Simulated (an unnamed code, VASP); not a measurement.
# MoSe2: VASP beside the unnamed code

Aim: how closely do two programs agree when they are given the same cell, functional and k mesh? The cell is taken from a series of runs on this material, whose earlier steps may have relaxed, scaled, displaced or heated it; both programs get it as it stands.

Calculated with the unnamed code; plane waves, with VASP 6.6.1 beside it; LDA.

## Step 1: The starting structure

It takes space group P6_3/mmc (No. 194, hexagonal). The conventional cell has a = 3.212 Å, b = 3.212 Å, c = 12.250 Å, α = 90.00°, β = 90.00°, γ = 120.00°. Nearest to Se lie 3 Mo at 2.49 Å. Nearest to Mo lie 6 Se at 2.49 Å. Farther neighbours and most contacts between anions are not listed.

## Step 2: VASP: zone-centre phonons, LDA

Second derivatives magnify differences that forces hide, and they need a tight electronic threshold.

Lines of VASP's logs that name or quote its potential files are left out.

INCAR

```
SYSTEM = MoSe2
PREC = Accurate
ENCUT = 500
EDIFF = 1E-08
NELM = 120
ISMEAR = 0
SIGMA = 0.01
LREAL = .FALSE.
ALGO = Normal
GGA = PW92
NBANDS = 32
LASPH = .TRUE.
LORBIT = 11
LWAVE = .FALSE.
LCHARG = .FALSE.
ISIF = 2
IBRION = 8
LEPSILON = .TRUE.
GGA_COMPAT = .FALSE.
EFERMI = MIDGAP
KPAR = 2
```

POSCAR

```
MoSe2
1.0
    3.2118408967      0.0000000000      0.0000000000
   -1.6059204483      2.7815358094      0.0000000000
    0.0000000000      0.0000000000     12.2500534993
Se Mo
4 2
Direct
    0.3333333334      0.6666666668      0.6143189586
    0.6666666668      0.3333333334      0.1143189586
    0.3333333334      0.6666666668      0.8856810414
    0.6666666668      0.3333333334      0.3856810414
    0.3333333334      0.6666666668      0.2500000000
    0.6666666668      0.3333333334      0.7500000000
```

KPOINTS

```
Automatic mesh
0
Gamma
12 12 3
0 0 0
```

The projector-augmented-wave data sets are Se and Mo_sv (LDA family, release 64).

On the command line:

```console
$ mpirun -np 2 vasp_std
```

Numbers of over 12 decimals in the logs are rounded to 6 here.

The log of the run:

```text
[banner, memory and clock lines left out]
running    2 mpi-ranks, on    1 nodes
 distrk:  each k-point on    1 cores,    2 groups
 distr:  one band on    1 cores,    1 groups

 POSCAR found type information on POSCAR SeMo
 POSCAR found :  2 types and       6 ions
|                                                                             |
|               ----> ADVICE to this user running VASP <----                  |
|                                                                             |
|     You enforced a specific xc type in the INCAR file but a different       |
|     [... a line on the potential file left out ...]
|     I HOPE YOU KNOW WHAT YOU ARE DOING!                                     |
|                                                                             |

 LDA part: xc-table for (Slater(with rela. corr.)+PW92), standard interpolation
 POSCAR, INCAR and KPOINTS ok, starting setup
 FFT: planning ... GRIDC
 FFT: planning ... GRID_SOFT
 FFT: planning ... GRID
 WAVECAR not read
 entering main loop
       N       E                     dE             d eps       ncg     rms          rms(c)
DAV:   1     0.456522478207E+03    0.45652E+03   -0.28252E+04  2728   0.149E+03
DAV:   2    -0.190390103222E+02   -0.47556E+03   -0.46319E+03  2864   0.392E+02
DAV:   3    -0.465532956356E+02   -0.27514E+02   -0.27193E+02  3088   0.798E+01
DAV:   4    -0.470698728270E+02   -0.51658E+00   -0.51580E+00  2864   0.107E+01
DAV:   5    -0.470788182205E+02   -0.89454E-02   -0.89392E-02  3072   0.127E+00    0.287E+01
DAV:   6    -0.457678105319E+02    0.13110E+01   -0.11088E+01  2840   0.196E+01    0.782E+00
DAV:   7    -0.455057233736E+02    0.26209E+00   -0.69550E+00  2704   0.135E+01    0.743E+00
DAV:   8    -0.451735769609E+02    0.33215E+00   -0.12629E+00  2904   0.641E+00    0.177E+00
DAV:   9    -0.451761910062E+02   -0.26140E-02   -0.98946E-02  3040   0.151E+00    0.872E-01
DAV:  10    -0.451716179149E+02    0.45731E-02   -0.22835E-02  3056   0.947E-01    0.948E-02
DAV:  11    -0.451716846885E+02   -0.66774E-04   -0.85077E-04  2936   0.157E-01    0.396E-02
DAV:  12    -0.451716768401E+02    0.78484E-05   -0.50383E-05  3016   0.381E-02    0.231E-02
DAV:  13    -0.451716758461E+02    0.99397E-06   -0.26327E-05  3040   0.274E-02    0.127E-02
DAV:  14    -0.451716754344E+02    0.41169E-06   -0.34710E-06  3016   0.114E-02    0.133E-03
DAV:  15    -0.451716754614E+02   -0.26932E-07   -0.15567E-07  2888   0.168E-03    0.169E-03
DAV:  16    -0.451716754450E+02    0.16401E-07   -0.86788E-08  2824   0.171E-03    0.206E-04
DAV:  17    -0.451716754453E+02   -0.31287E-09   -0.25813E-09  1800   0.340E-04
   1 F= -.45171675E+02 E0= -.45171675E+02  d E =0.000000E+00
 Linear response reoptimize wavefunctions to high precision
DAV:   1    -0.451716754454E+02   -0.16280E-09   -0.20008E-10  1736   0.853E-05
DAV:   2    -0.451716754454E+02    0.56389E-10   -0.39986E-11  1624   0.323E-05
 Linear response G [H, r] |phi>, progress :
  Direction:   1
       N       E                     dE             d eps       ncg     rms
RMM:   1    -0.284410591228E+03   -0.28441E+03   -0.18261E+02  4335   0.294E+02
RMM:   2    -0.258553477078E+03    0.25857E+02   -0.13070E+02  3768   0.491E+01
RMM:   3    -0.260184396800E+03   -0.16309E+01   -0.11488E+01  4437   0.120E+01
RMM:   4    -0.260336536693E+03   -0.15214E+00   -0.12512E+00  4661   0.298E+00
RMM:   5    -0.260344933677E+03   -0.83970E-02   -0.96342E-02  4802   0.912E-01
RMM:   6    -0.260346433639E+03   -0.15000E-02   -0.12869E-02  4970   0.312E-01
RMM:   7    -0.260346558969E+03   -0.12533E-03   -0.55087E-06  5001   0.641E-02
RMM:   8    -0.260346569891E+03   -0.10922E-04   -0.68810E-04  4961   0.209E-02
RMM:   9    -0.260346573402E+03   -0.35118E-05   -0.20638E-04  5108   0.915E-03
RMM:  10    -0.260346571446E+03    0.19560E-05    0.70710E-05  4948   0.508E-03
RMM:  11    -0.260346573096E+03   -0.16496E-05   -0.43282E-05  4996   0.366E-03
RMM:  12    -0.260346572622E+03    0.47406E-06   -0.16410E-04  4799   0.316E-03
RMM:  13    -0.260346572468E+03    0.15361E-06   -0.12708E-04  4459   0.295E-03
RMM:  14    -0.260346573234E+03   -0.76591E-06   -0.97430E-05  4159   0.288E-03
RMM:  15    -0.260346572251E+03    0.98371E-06   -0.10130E-04  4050   0.285E-03
RMM:  16    -0.260346573105E+03   -0.85442E-06   -0.77358E-05  3973   0.284E-03
 Linear response G [H, r] |phi>, progress :
  Direction:   2
       N       E                     dE             d eps       ncg     rms
RMM:   1    -0.292525014174E+03   -0.29253E+03   -0.31964E+02  4405   0.295E+02
RMM:   2    -0.273116574955E+03    0.19408E+02   -0.13397E+02  3877   0.487E+01
RMM:   3    -0.274964449977E+03   -0.18479E+01   -0.12828E+01  4421   0.120E+01
RMM:   4    -0.275077601919E+03   -0.11315E+00   -0.12811E+00  4711   0.298E+00
RMM:   5    -0.275085370630E+03   -0.77687E-02   -0.10610E-01  4845   0.908E-01
[...]
RMM:   9    -0.521334977914E+01   -0.22649E-03   -0.74221E-04  9273   0.615E-03    0.266E-03
RMM:  10    -0.521334663886E+01    0.31403E-05   -0.34511E-04  9562   0.318E-03    0.622E-04
RMM:  11    -0.521331807276E+01    0.28566E-04   -0.42022E-06 10318   0.116E-03    0.166E-04
RMM:  12    -0.521332278586E+01   -0.47131E-05   -0.32980E-06  9841   0.491E-04    0.586E-05
RMM:  13    -0.521332550436E+01   -0.27185E-05    0.70616E-06  8425   0.336E-04    0.203E-05
[...]
RMM:   9    -0.696531292002E-01   -0.49636E-06    0.10143E-07 26131   0.143E-04    0.456E-05
RMM:  10    -0.696532321643E-01   -0.10296E-06    0.83702E-08 27639   0.700E-05    0.205E-05
RMM:  11    -0.696532648730E-01   -0.32709E-07    0.54000E-08 28156   0.462E-05    0.684E-06
RMM:  12    -0.696532870599E-01   -0.22187E-07    0.39820E-09 27458   0.378E-05    0.150E-06
RMM:  13    -0.696532895259E-01   -0.24660E-08   -0.19361E-09 24285   0.341E-05    0.871E-07
 first order change of Fermi-energy   0.78803E-05
 force on displaced ion       1 direction 1 :  -9.234  -0.000  -0.000
 Born effective charge ion    1 direction 1 :   0.966  -0.000  -0.000
 Linear response progress:
  Degree of freedom:   2/  4
       N       E                     dE             d eps       ncg     rms          rms(c)
RMM:   1    -0.136775273543E+00   -0.13678E+00   -0.16112E-02  8069   0.130E+00
RMM:   2    -0.123517649454E+00    0.13258E-01   -0.82968E-03  5020   0.359E-01    0.277E-01
RMM:   3    -0.123491143112E+00    0.26506E-04   -0.14066E-03  5352   0.116E-01    0.207E-01
RMM:   4    -0.123554548099E+00   -0.63405E-04   -0.38709E-04  5054   0.731E-02    0.378E-02
RMM:   5    -0.123549579746E+00    0.49684E-05   -0.12933E-04  4841   0.497E-02    0.120E-02
RMM:   6    -0.123548260719E+00    0.13190E-05   -0.21040E-05  5597   0.131E-02    0.557E-03
RMM:   7    -0.123544986875E+00    0.32738E-05   -0.73960E-06  5274   0.661E-03    0.225E-03
RMM:   8    -0.123545531405E+00   -0.54453E-06   -0.34064E-06  5355   0.273E-03    0.848E-04
RMM:   9    -0.123546208791E+00   -0.67739E-06   -0.98474E-07  5891   0.110E-03    0.362E-04
RMM:  10    -0.123546291814E+00   -0.83022E-07   -0.12759E-07  5452   0.454E-04    0.136E-04
RMM:  11    -0.123546448764E+00   -0.15695E-06   -0.97210E-08  5546   0.209E-04    0.397E-05
RMM:  12    -0.123546439669E+00    0.90946E-08   -0.84730E-09  5831   0.925E-05    0.214E-05
 first order change of Fermi-energy   0.56770E+00
 force on displaced ion       1 direction 3 :   0.000  -0.000 -16.759
 Born effective charge ion    1 direction 3 :  -0.000  -0.000   0.727
 Linear response progress:
  Degree of freedom:   3/  4
       N       E                     dE             d eps       ncg     rms          rms(c)
RMM:   1    -0.850183768711E+00   -0.85018E+00    0.52933E-02 10294   0.221E+01
RMM:   2    -0.670999404268E+00    0.17918E+00   -0.29184E-01 13308   0.318E+00    0.159E-01
RMM:   3    -0.676361971579E+00   -0.53626E-02   -0.22932E-02 17692   0.762E-01    0.864E-02
RMM:   4    -0.675734366412E+00    0.62761E-03   -0.76287E-04 20467   0.143E-01    0.410E-02
RMM:   5    -0.675532378485E+00    0.20199E-03   -0.10599E-04 20200   0.406E-02    0.560E-03
RMM:   6    -0.675591376470E+00   -0.58998E-04   -0.98500E-05 19749   0.154E-02    0.150E-03
RMM:   7    -0.675621888408E+00   -0.30512E-04   -0.68945E-05 20032   0.706E-03    0.699E-04
RMM:   8    -0.675633065606E+00   -0.11177E-04   -0.43141E-05 20348   0.330E-03    0.263E-04
RMM:   9    -0.675634604331E+00   -0.15387E-05   -0.21081E-05 20759   0.171E-03    0.102E-04
RMM:  10    -0.675634613202E+00   -0.88710E-08   -0.13313E-05 21947   0.938E-04    0.868E-05
RMM:  11    -0.675635622699E+00   -0.10095E-05   -0.91895E-06 19896   0.587E-04    0.533E-05
RMM:  12    -0.675637200155E+00   -0.15775E-05   -0.50888E-06 18815   0.451E-04    0.320E-05
RMM:  13    -0.675636594201E+00    0.60595E-06   -0.28445E-06 18220   0.245E-04    0.735E-06
RMM:  14    -0.675636466391E+00    0.12781E-06   -0.19695E-06 20253   0.151E-04    0.107E-05
RMM:  15    -0.675636556900E+00   -0.90509E-07   -0.13704E-06 19805   0.110E-04    0.820E-06
RMM:  16    -0.675636690027E+00   -0.13313E-06   -0.87712E-07 19673   0.911E-05    0.142E-06
RMM:  17    -0.675636703118E+00   -0.13090E-07   -0.47661E-07 22395   0.691E-05    0.996E-07
RMM:  18    -0.675636712936E+00   -0.98182E-08   -0.26945E-07 21210   0.592E-05    0.577E-07
RMM:  19    -0.675636712951E+00   -0.15502E-10   -0.19045E-07 17469   0.531E-05    0.717E-07
RMM:  20    -0.675636693398E+00    0.19553E-07   -0.35906E-08 14550   0.501E-05    0.141E-06
RMM:  21    -0.675636702744E+00   -0.93457E-08   -0.68128E-08 13750   0.481E-05    0.125E-06
 first order change of Fermi-energy  -0.91030E-04
 force on displaced ion       5 direction 1 : -19.182   0.000  -0.000
 Born effective charge ion    5 direction 1 :  -1.933   0.000   0.000
 Linear response progress:
  Degree of freedom:   4/  4
       N       E                     dE             d eps       ncg     rms          rms(c)
RMM:   1    -0.102308317918E+01   -0.10231E+01    0.45737E-01  3593   0.225E+01
RMM:   2    -0.843080436620E+00    0.18000E+00   -0.31063E-01  4541   0.297E+00    0.160E-01
RMM:   3    -0.848307284464E+00   -0.52268E-02   -0.24406E-02  5575   0.712E-01    0.827E-02
RMM:   4    -0.847597983850E+00    0.70930E-03   -0.69009E-04  6072   0.137E-01    0.402E-02
RMM:   5    -0.847369969701E+00    0.22801E-03   -0.11294E-04  6583   0.372E-02    0.195E-02
RMM:   6    -0.847296779976E+00    0.73190E-04    0.14924E-06  6555   0.140E-02    0.262E-03
RMM:   7    -0.847317996191E+00   -0.21216E-04    0.62037E-07  6521   0.498E-03    0.138E-03
RMM:   8    -0.847331494954E+00   -0.13499E-04   -0.33252E-06  6335   0.265E-03    0.532E-04
RMM:   9    -0.847329125208E+00    0.23697E-05    0.35696E-06  6303   0.106E-03    0.191E-04
RMM:  10    -0.847329011380E+00    0.11383E-06    0.12329E-06  6766   0.518E-04    0.687E-05
RMM:  11    -0.847329050150E+00   -0.38771E-07    0.16779E-06  6764   0.293E-04    0.509E-05
RMM:  12    -0.847329488243E+00   -0.43809E-06    0.32856E-07  6664   0.221E-04    0.191E-05
RMM:  13    -0.847329487602E+00    0.64192E-09    0.59554E-07  7346   0.148E-04    0.855E-06
RMM:  14    -0.847329546769E+00   -0.59168E-07    0.18730E-07  7310   0.115E-04    0.383E-06
RMM:  15    -0.847329553859E+00   -0.70897E-08    0.26427E-07  6963   0.977E-05    0.271E-06
RMM:  16    -0.847329578570E+00   -0.24711E-07    0.10882E-07  6993   0.890E-05    0.198E-06
RMM:  17    -0.847329590789E+00   -0.12219E-07    0.16148E-07  6834   0.840E-05    0.855E-07
RMM:  18    -0.847329603064E+00   -0.12275E-07    0.76220E-08  6721   0.811E-05    0.233E-07
RMM:  19    -0.847329602789E+00    0.27527E-09    0.98341E-08  4961   0.789E-05    0.378E-07
 first order change of Fermi-energy  -0.13053E-04
 force on displaced ion       5 direction 3 :  -0.000   0.000 -28.939
 Born effective charge ion    5 direction 3 :   0.000   0.000  -1.456
 Born effective charges drift removed
 Linear response finished
```

[end of part 1 of 3]

[Lines on the potential files, build, host, timing and source positions are cut from VASP's logs without a mark.]

[Logs are printed without paths, hosts, clocks, repeated set-up lines and the standing remarks that a program may print on its own settings, such as how far it seeks lower states.]

[Hosts, paths, dates, database ids (printed as entryN), source tags and the programs' standing remarks are cut or masked in the printed files.]

[VASP runs that did not converge can be left out without a line of their own.]
